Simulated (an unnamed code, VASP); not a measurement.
# Cross-check of MoS3 between VASP and the unnamed code

Wanted: the spread between two codes on one cell, functional and k mesh. The cell is taken from a series of runs on this material, whose earlier steps may have relaxed, scaled, displaced or heated it; both programs get it as it stands.

Main program and level: unnamed code; plane waves, with VASP 6.6.1 beside it; PBE.

The structure was built from a prototype and need not be the compound's stable phase.

### Step 1. The structure

The structure is cubic, space group Pm-3m (No. 221). Conventional cell: a = 4.686 Å, b = 4.686 Å, c = 4.686 Å, α = 90.00°, β = 90.00°, γ = 90.00°. Nearest to Mo lie 6 S at 2.34 Å. Nearest to S lie 2 Mo at 2.34 Å. As first built, before any earlier steps moved the atoms or strained the cell (in the runner's words): all O replaced by S and W replaced by Mo in the Pm-3m structure of WO3. Farther neighbours and most contacts between anions are not listed.

Structure file:

```xyz
4
Lattice="4.6862 0.0000 0.0000 0.0000 4.6862 0.0000 0.0000 0.0000 4.6862" Properties=species:S:1:pos:R:3 pbc="T T T"
Mo    0.0000    0.0000    0.0000
S     2.3431    0.0000    0.0000
S     0.0000    2.3431    0.0000
S     0.0000    0.0000    2.3431
```

### Step 2. VASP: single point, PBE

With cell and atoms fixed, the geometry can't cause a difference; cores, projectors, grids and the points listed under the comparison can.

Lines of VASP's logs that name or quote its potential files are left out.

The input, INCAR:

```
SYSTEM = MoS3
PREC = Accurate
ENCUT = 500
EDIFF = 1E-06
NELM = 120
ISMEAR = -1
SIGMA = 0.05
LREAL = .FALSE.
ALGO = Normal
GGA = PE
NBANDS = 22
LASPH = .TRUE.
LORBIT = 11
LWAVE = .FALSE.
LCHARG = .FALSE.
ISIF = 2
GGA_COMPAT = .FALSE.
```

The input, POSCAR:

```
MoS3
1.0
    4.6861627505      0.0000000000      0.0000000000
    0.0000000000      4.6861627505      0.0000000000
    0.0000000000      0.0000000000      4.6861627505
Mo S
1 3
Direct
    0.0000000000      0.0000000000      0.0000000000
    0.5000000000      0.0000000000      0.0000000000
    0.0000000000      0.5000000000      0.0000000000
    0.0000000000      0.0000000000      0.5000000000
```

The input, KPOINTS:

```
Automatic mesh
0
Gamma
5 5 5
0 0 0
```

The projector-augmented-wave data sets are Mo_sv and S (PBE family, release 64).

Started as:

```bash
> mpirun -np 1 vasp_std
```

Numbers of over 12 decimals in the logs are rounded to 6 here.

The program printed:

```text
[banner, memory and clock lines left out]
running    1 mpi-ranks, on    1 nodes
 distrk:  each k-point on    1 cores,    1 groups
 distr:  one band on    1 cores,    1 groups

 POSCAR found type information on POSCAR MoS
 POSCAR found :  2 types and       4 ions
 LDA part: xc-table for (Slater+PW92), standard interpolation
 POSCAR, INCAR and KPOINTS ok, starting setup
 FFT: planning ... GRIDC
 FFT: planning ... GRID_SOFT
 FFT: planning ... GRID
 WAVECAR not read
 entering main loop
       N       E                     dE             d eps       ncg     rms          rms(c)
DAV:   1     0.207737921385E+03    0.20774E+03   -0.15091E+04   488   0.125E+03
DAV:   2    -0.146749312811E+02   -0.22241E+03   -0.21279E+03   580   0.301E+02
DAV:   3    -0.262965449071E+02   -0.11622E+02   -0.11264E+02   536   0.619E+01
DAV:   4    -0.265323527159E+02   -0.23581E+00   -0.23553E+00   536   0.951E+00
DAV:   5    -0.265382190165E+02   -0.58663E-02   -0.58657E-02   530   0.147E+00    0.250E+01
DAV:   6    -0.264272006044E+02    0.11102E+00   -0.13472E+01   464   0.313E+01    0.151E+01
DAV:   7    -0.235030340406E+02    0.29242E+01   -0.12068E+01   476   0.255E+01    0.734E+00
DAV:   8    -0.232189074002E+02    0.28413E+00   -0.65273E-01   446   0.671E+00    0.174E+00
DAV:   9    -0.232075878454E+02    0.11320E-01   -0.45114E-02   502   0.128E+00    0.720E-01
DAV:  10    -0.232074776060E+02    0.11024E-03   -0.28941E-03   566   0.364E-01    0.284E-01
DAV:  11    -0.232077164511E+02   -0.23885E-03   -0.12838E-03   452   0.290E-01    0.120E-01
DAV:  12    -0.232075983179E+02    0.11813E-03   -0.44347E-04   488   0.190E-01    0.681E-02
DAV:  13    -0.232075709851E+02    0.27333E-04   -0.12725E-04   440   0.106E-01    0.305E-02
DAV:  14    -0.232075569600E+02    0.14025E-04   -0.10857E-05   500   0.293E-02    0.889E-03
DAV:  15    -0.232075561576E+02    0.80243E-06   -0.18426E-06   380   0.987E-03
   1 F= -.23207556E+02 E0= -.23176052E+02  d E =-.630076E-01
```

From OUTCAR (step 2):

```text
ion  position               nearest neighbor table
   1  0.000  0.000  0.000-   2 2.34   3 2.34   4 2.34   4 2.34   3 2.34   2 2.34
   2  0.500  0.000  0.000-   1 2.34   1 2.34
   3  0.000  0.500  0.000-   1 2.34   1 2.34
   4  0.000  0.000  0.500-   1 2.34   1 2.34

  LATTYP: Found a simple cubic cell.
 ALAT       =     4.6861627505

 Subroutine GETGRP returns: Found 48 space group operations
 (whereof 48 operations were pure point group operations)

The static configuration has the point symmetry O_h .

 Found     10 irreducible k-points:

   k-points           NKPTS =     10   k-points in BZ     NKDIM =     10   number of bands    NBANDS=     22

   dimension x,y,z NGX =    36 NGY =   36 NGZ =   36
   dimension x,y,z NGXF=    72 NGYF=   72 NGZF=   72

   ENCUT  =  500.0 eV  36.75 Ry    6.06 a.u.   8.54  8.54  8.54*2*pi/ulx,y,z

   NELECT =      32.0000    total number of electrons

 k-points in reciprocal lattice and weights: Automatic mesh
   0.00000000  0.00000000  0.00000000       0.008
   0.20000000  0.00000000  0.00000000       0.048
   0.40000000  0.00000000  0.00000000       0.048
   0.20000000  0.20000000  0.00000000       0.096
   0.40000000  0.20000000  0.00000000       0.192
   0.40000000  0.40000000  0.00000000       0.096
   0.20000000  0.20000000  0.20000000       0.064
   0.40000000  0.20000000  0.20000000       0.192
   0.40000000  0.40000000  0.20000000       0.192
   0.40000000  0.40000000  0.40000000       0.064

 average (electrostatic) potential at core
       1 -80.0277       2 -88.5648       3 -88.5648       4 -88.5648

 E-fermi :   3.0814

 k-point     1 :       0.0000    0.0000    0.0000
  band No.  band energies     occupation
    ...
     15       1.8816      2.00000
     16       1.8816      2.00000
     17       2.5056      1.99998
     18       2.5056      1.99998
     19       2.5056      1.99998
     20       3.4306      0.00185
     21       3.4306      0.00185
     22       7.5457      0.00000

 k-point     2 :       0.2000    0.0000    0.0000
  band No.  band energies     occupation
    ...
     13       1.2914      2.00000
     14       1.3806      2.00000
     15       1.7349      2.00000
     16       2.2431      2.00000
     17       2.2431      2.00000
     18       3.1684      0.29819
     19       3.1684      0.29819
     20       3.4392      0.00156
     21       4.9083      0.00000
     22       8.1079      0.00000

 k-point     3 :       0.4000    0.0000    0.0000
  band No.  band energies     occupation
    ...
     13       0.7395      2.00000
     14       1.3077      2.00000
     15       1.5172      2.00000
     16       2.2952      2.00000
     17       2.2952      2.00000
     18       3.4504      0.00125
     19       4.1951      0.00000
     20       4.1951      0.00000
     21       5.8076      0.00000
     22       9.5207      0.00000

  Total       -0.0516428     -0.0516428     -0.0516428     -0.0000000     -0.0000000      0.0000000
  in kB       -0.8040226     -0.8040226     -0.8040226     -0.0000000     -0.0000000      0.0000000
  external PRESSURE =      -0.8040226 kB  Pullay stress =       0.0000000 kB

  energy-cutoff  :      500.00
  volume of cell :      102.91
      direct lattice vectors                 reciprocal lattice vectors
     4.686162751  0.000000000  0.000000000     0.213394210  0.000000000  0.000000000
     0.000000000  4.686162751  0.000000000     0.000000000  0.213394210  0.000000000
     0.000000000  0.000000000  4.686162751     0.000000000  0.000000000  0.213394210

 POSITION                                       TOTAL-FORCE (eV/Angst)
 -----------------------------------------------------------------------------------
      0.00000      0.00000      0.00000         0.000000      0.000000      0.000000
      2.34308      0.00000      0.00000         0.000000      0.000000      0.000000
      0.00000      2.34308      0.00000         0.000000      0.000000      0.000000
      0.00000      0.00000      2.34308         0.000000      0.000000      0.000000
 -----------------------------------------------------------------------------------
    total drift:                               -0.000000     -0.000000     -0.000000

  FREE ENERGIE OF THE ION-ELECTRON SYSTEM (eV)
  ---------------------------------------------------
  free  energy   TOTEN  =       -23.2075561576 eV

  energy  without entropy=      -23.1445485965  energy(sigma->0) =      -23.17605238

 total charge
# of ion       s       p       d       tot
------------------------------------------
    1        2.303   6.228   3.798  12.329
    2        1.354   2.333   0.000   3.688
    3        1.354   2.333   0.000   3.688
    4        1.354   2.333   0.000   3.688
--------------------------------------------------
tot          6.367  13.227   3.798  23.392

[... 3 further parts left out ...]
```

This run has no spin polarisation, so a moment on Mo, if there is one, isn't seen. The k-mesh is coarse for a metal.

### Step 3. The unnamed code: single point, PBE

The unnamed code runs on its default PAW (the set named soft_2) files.

The same cell, functional, mesh and smearing now go to the unnamed code, which takes its cutoff from its data sets.

The input, input.yaml:

```yaml
crystal:
  lattice:
    - [4.6861627505, 0.0, 0.0]
    - [0.0, 4.6861627505, 0.0]
    - [0.0, 0.0, 4.6861627505]
  atoms:
    - { symbol: Mo, position: [0.0, 0.0, 0.0] }
    - { symbol: S, position: [0.5, 0.0, 0.0] }
    - { symbol: S, position: [0.0, 0.5, 0.0] }
    - { symbol: S, position: [0.0, 0.0, 0.5] }
kpoints:
  mp_grid: { grid: [5, 5, 5] }
  band_path:
    path:
      - [[0.0, 0.0, 0.0], [0.0, 0.5, 0.0], [0.5, 0.5, 0.0], [0.0, 0.0, 0.0], [0.5, 0.5, 0.5], [0.0, 0.5, 0.0]]
      - [[0.5, 0.5, 0.0], [0.5, 0.5, 0.5]]
    npoints: 11
scf:
  occupations: { method: fermi_dirac, width: 0.05 }
  n_extra_bands: 8
hamiltonian:
  xc: pbe
  pseudopotentials: { kind: paw }
output:
  forces: true
  stress: true
  populations: true
  write_bands: true
  write_density: true
  write_potential: true
  elf: true
  volumetric_format: npy
```

Started as:

```bash
> dft run input.yaml --threads 2 --pin off --max-ram 5120MiB --backend cpu --events-out ev --progress --plain --runs-dir out
```

The program printed:

```text
scf.n_extra_bands = 8 over 16 filled bands (N_el = 32.0): the run solves 24 bands
Engine: dft, aarch64-unknown-linux-gnu
Pseudopotentials: kind: paw
Pseudopotential: Mo, paw, valence charge 14, recommended cutoff 420 eV (normal), Mo.paw
Pseudopotential: S, paw, valence charge 6, recommended cutoff 420 eV (normal), S.paw
Functional definition: PBE
  parameter kappa = 0.804
  parameter beta = 0.066725
  exchange = pbe_x(kappa = kappa, mu = beta*pi^2/3)
  correlation = pbe_c(beta = beta)
Crystal: 4 atoms, lattice volume = 102.909 Å³
Basis set: ecut = 420 eV, 2007 PW (Γ), exchange–correlation on 64×64×64 points (8 copies of the dense FFT grid, shifted against one another)
Bands: 24, of which v1, the nominal top of the filled ones, is band 16 counted from 1 (15 counted from 0)
Symmetry: 48 space group operations
Space group: Pm-3m (ITA 221), of the structure as read, at distance tolerance 4.7e-5 Å
k-points: 10 of 125
Non-local potential: Mo, projectors of the file, l = 0: 3, l = 1: 2, l = 2: 2, l = 3: 1
Non-local potential: S, projectors of the file, l = 0: 2, l = 1: 2, l = 2: 2
PAW form: soft (Blöchl's): semilocal exchange-correlation on the pseudo side does not see the compensation charge
PAW one-centre angular grid: Mo, 590 points (default); XC on 64 Gauss nodes
PAW one-centre angular grid: S, 110 points (default); XC on 64 Gauss nodes
Initial density: superposition of atomic densities (neutral atoms: chi_scale 0, normalization atom), corrected by the library's trained network
Initial wavefunctions: pseudopotential atomic-orbital guess
Functional: x = pbe(κ = 0.804, μ = 0.219515), c = pbe(β = 0.066725)
SCF iter   1: F=—  HF=-7662.132931 eV  |F-HF|=—  |Δ(HF+E_count)|=         —  Δρ=1.95e-3  dr2=5.56e-3  ethr=1.77e-3  ⟨swp⟩=6.4  Hψ=1238  notcnv=0  defer=1
preconditioner: auto → LDOS  [metal: Δε(μ)=0.009 eV  Ē_g=9.412 eV  σ=0.050 eV  W_gap=0.05  n_scr=18 (ndim 8)  ℏωp=17.9 eV  f_vac=0.159  D(μ)=8.12/eV (n_scr^D=80)  β→1.0]
SCF iter   2: F=—  HF=-7662.135848 eV  |F-HF|=—  |Δ(HF+E_count)|=   2.92e-3  Δρ=5.71e-4  dr2=2.78e-4  ethr=1.74e-5  ⟨swp⟩=2.3  Hψ=536  notcnv=0  defer=5
SCF iter   3: F=—  HF=-7662.135885 eV  |F-HF|=—  |Δ(HF+E_count)|=   3.66e-5  Δρ=1.01e-4  dr2=1.26e-5  ethr=8.69e-7  ⟨swp⟩=2.1  Hψ=375  notcnv=0  defer=5
SCF iter   4: F=—  HF=-7662.136288 eV  |F-HF|=—  |Δ(HF+E_count)|=   4.04e-4  Δρ=2.85e-5  dr2=8.90e-7  ethr=3.93e-8  ⟨swp⟩=2.3  Hψ=404  notcnv=0  defer=5
iter 5 did not close the SCF: its close was put off for the readings that it lacked (scf_convergence_deferred on its scf_iter line)
SCF iter   5: F=-7662.136288 eV  HF=-7662.136288 eV  |F-HF|=2.02e-9  |Δ(HF+E_count)|=   6.14e-8  Δρ=7.29e-6  dr2=6.85e-8  ethr=2.78e-9  ⟨swp⟩=2.2  Hψ=376  notcnv=0  defer=5
SCF iter   6: F=-7662.136288 eV  HF=-7662.136288 eV  |F-HF|=3.20e-9  |Δ(HF+E_count)|=   2.20e-8  Δρ=2.02e-6  dr2=6.00e-9  ethr=2.14e-10  ⟨swp⟩=8.6  Hψ=1537  notcnv=0
SCF 1 converged in 6 iterations: F = -7662.136288 eV  dr2 = 6.00e-9
  greatest PAW one-centre occupation: 0.998 electrons in one spin orbital (limit 2), on the Mo atom at site 0 (counted from 0), in its partial waves of l = 0
NSCF: frozen V_eff on 68 k-points
SCF converged after 6 iterations
Free energy (F): -7662.136288 eV
Harris-Foulkes:  -7662.136288 eV  (|F-HF|=3.20e-9)
Internal energy: -7662.072572 eV  (E = F + TS)
E sigma→0 (E₀):  -7662.104430 eV
Entropy (-TS):   -0.063716 eV (-15.929 meV/atom)
Fermi energy:    5.096824 eV
--- Per-component energies (eV) ---
  E_band       = -311.927147
  E_kinetic    = 757.033572
  E_local      = -2508.818521  (includes V_loc(G=0)·N_el)
  E_nonlocal   = 226.426729
  E_hartree    = 928.903902
  E_xc         = -471.607112
  E_vxc        = -486.896940  (∫ρ·V_xc dr)
  E_paw        = -5001.204877  (= ΣΔE_a)
  E_vpaw       = -157.479662  (= ΣTr[D̂ρ^β])
  E_aug_tail   = 0.000043  (compensation charges beyond the density's cutoff)
  E_ewald      = -1592.806308
  E_smearing   = -0.063716  (= −TS)
  E_closure    = -0.000000  (closes the sum)
  Σ components = -7662.136288   (vs F -7662.136288, Δ=0.00e0)
--- Forces (eV/Å), atoms counted from 1 ---
  atom   1  Mo    -0.00000000     0.00000000     0.00000000
  atom   2  S      0.00000000    -0.00000000     0.00000000
  atom   3  S      0.00000000     0.00000000    -0.00000000
  atom   4  S      0.00000000     0.00000000     0.00000000
  max |Σ_I F_I| component: 4.08e-30 eV/Å
--- Stress (GPa, compression-positive) ---
       -0.009396       0.000000       0.000000
        0.000000      -0.009396       0.000000
        0.000000       0.000000      -0.009396
  P = ⅓ Tr σ = -0.0094 GPa (-0.094 kbar)
--- Band table (eV; the first three rows and the last of 10) ---
  k-point 0: bands = [... 12 lower, 3.2935, 3.8998, 3.8998, 3.8998, 4.5154, 4.5154, 4.5154, 5.4372, ... 4 higher]
  k-point 1: bands = [... 12 lower, 3.3035, 3.3956, 3.7530, 4.2565, 4.2565, 5.1812, 5.1812, 5.4459, ... 4 higher]
  k-point 2: bands = [... 12 lower, 2.7560, 3.3198, 3.5351, 4.3077, 4.3077, 5.4571, 6.2087, 6.2087, ... 4 higher]
  k-point 9: bands = [... 12 lower, 0.3672, 5.0627, 5.0627, 5.1652, 6.2852, 6.3625, 6.3625, 10.1427, ... 4 higher]
--- Löwdin populations: 4 sites ---
  site symbol       q [e]
     0     Mo     13.5756
     1      S      6.0843
     2      S      6.0843
     3      S      6.0843
  spilling = 0.005363 (of n_electrons = 32.000000)
```

The job ended after 2.2 s (2 threads of Arm Neoverse V2, shared host).

The column dr2 measures how far the density is from self-consistency, as an energy; F and HF (Harris–Foulkes) agree once it is small.

### Step 4. Comparison

Known differences besides the potentials themselves: the cutoff is 420 eV in the unnamed code and 500 eV in VASP. Total energies have different zeros and are not compared.

Both answers:

```csv
quantity,unnamed code,VASP,difference
pressure (GPa),-0.01,-0.08,+0.07
```

### Step 5. Results

```
difference in pressure (single point, PBE) : 0.071 GPa
```

**Reading.** The difference in pressure is 0.071 GPa (single point, PBE), within the 1 GPa picked in this series as the mark of a large difference. How closely two codes agree says nothing of how well the functional describes the real material.

[Lines on the potential files, build, host, timing and source positions are cut from VASP's logs without a mark.]

[Logs are printed without paths, hosts, clocks, repeated set-up lines and the standing remarks that a program may print on its own settings, such as how far it seeks lower states.]

[Hosts, paths, dates, database ids (printed as entryN), source tags and the programs' standing remarks are cut or masked in the printed files.]

[VASP runs that did not converge can be left out without a line of their own.]
